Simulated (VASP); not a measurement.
Sr4Mg7Sb8 (a cell with a defect): single point with PBE

Crystal: Sr4Mg7Sb8 (a cell with a defect).

```
Mg Sb Sr
1.0
     9.32236    0.00000    0.00000
    -4.66118    8.07340    0.00000
     0.00000    0.00000    7.76532
Mg Sb Sr
7 8 4
Direct
  0.17408 0.33738 0.63091
  0.33865 0.16335 0.37036
  0.08301 0.79185 0.56630
  0.33865 0.67598 0.37036
  0.66337 0.33918 0.62705
  0.82856 0.16462 0.37204
  0.66337 0.82487 0.62705
  0.16643 0.33355 0.26053
  0.32187 0.14631 0.73803
  0.17523 0.83796 0.22838
  0.32187 0.67624 0.73803
  0.67488 0.34886 0.25999
  0.83437 0.16752 0.74209
  0.67488 0.82670 0.25999
  0.81409 0.65739 0.77462
  0.99923 0.00125 0.00047
  0.99923 0.49866 0.00047
  0.51094 0.00581 0.99729
  0.48649 0.49358 0.00247
```

```yaml
Program: VASP 6.6.1
Task: single point
Functional: PBE
Potentials_or_basis: VASP PAW PBE potentials, release 64 (Mg, Sb, Sr_sv)
Cutoff: 520 eV
k_mesh: 2 × 2 × 2
Occupations: fermi-dirac, width 0.1 eV
Spin: no spin polarisation
Dipole_correction: no
Further_INCAR_settings: LREAL = Auto; ALGO = Fast; EDIFF = 1e-06; NBANDS = 62
```

```json
{
  "Pressure": "1.7 GPa",
  "Largest force": "0.661 eV/Å",
  "Band gap on the k mesh": "none (metal or under the smearing width)"
}
```

Forces on the atoms (eV/Å):
```
Mg  -0.020 -0.011 -0.021
Mg  -0.027 -0.006 -0.036
Mg   0.458  0.264  0.397
Mg  -0.018 -0.021 -0.036
Mg  -0.005 -0.012 -0.029
Mg  -0.004 -0.004 -0.004
Mg  -0.012  0.001 -0.029
Sb  -0.023 -0.009 -0.024
Sb  -0.022 -0.024 -0.016
Sb  -0.078 -0.045  0.034
Sb  -0.029 -0.006 -0.015
Sb  -0.022 -0.030 -0.034
Sb  -0.019 -0.012 -0.009
Sb  -0.037 -0.006 -0.034
Sb  -0.039 -0.015 -0.067
Sr  -0.024 -0.014 -0.017
Sr  -0.023 -0.015 -0.017
Sr  -0.042 -0.025 -0.011
Sr  -0.014 -0.009 -0.032
```

Stress tensor (GPa, compression positive):
```
 1.68  0.44 -0.59
 0.44  1.17 -0.34
-0.59 -0.34  2.21
```

Levels at points of the mesh, in eV from the Fermi level:
```tsv
k point	band 45	band 46	band 47	band 48	band 49	band 50
(0.00, 0.00, 0.00)	-0.27	0.31	0.41	0.51	1.31	1.39
(0.50, 0.00, 0.00)	-0.32	-0.22	-0.17	0.01	1.96	2.08
(0.00, 0.50, 0.00)	-0.37	-0.31	-0.28	-0.05	1.89	2.13
(0.50, 0.50, 0.00)	-0.37	-0.31	-0.28	-0.05	1.89	2.13
(0.00, 0.00, 0.50)	-0.24	-0.21	0.06	0.18	1.68	1.72
(0.50, 0.00, 0.50)	-0.67	-0.41	-0.28	0.00	2.03	2.21
(0.00, 0.50, 0.50)	-0.64	-0.36	-0.25	-0.09	2.07	2.16
(0.50, 0.50, 0.50)	-0.64	-0.36	-0.25	-0.09	2.07	2.16
```

Wall time 8.2 min on 1 thread of AMD EPYC 9R45 (Zen 5), with other jobs on the host, peak memory 0.69 GiB.

Caveat: the k mesh is coarse (spacing up to 0.40 Å⁻¹), so the values aren't converged. The run has no spin-orbit coupling, so splittings on Sb are missing.
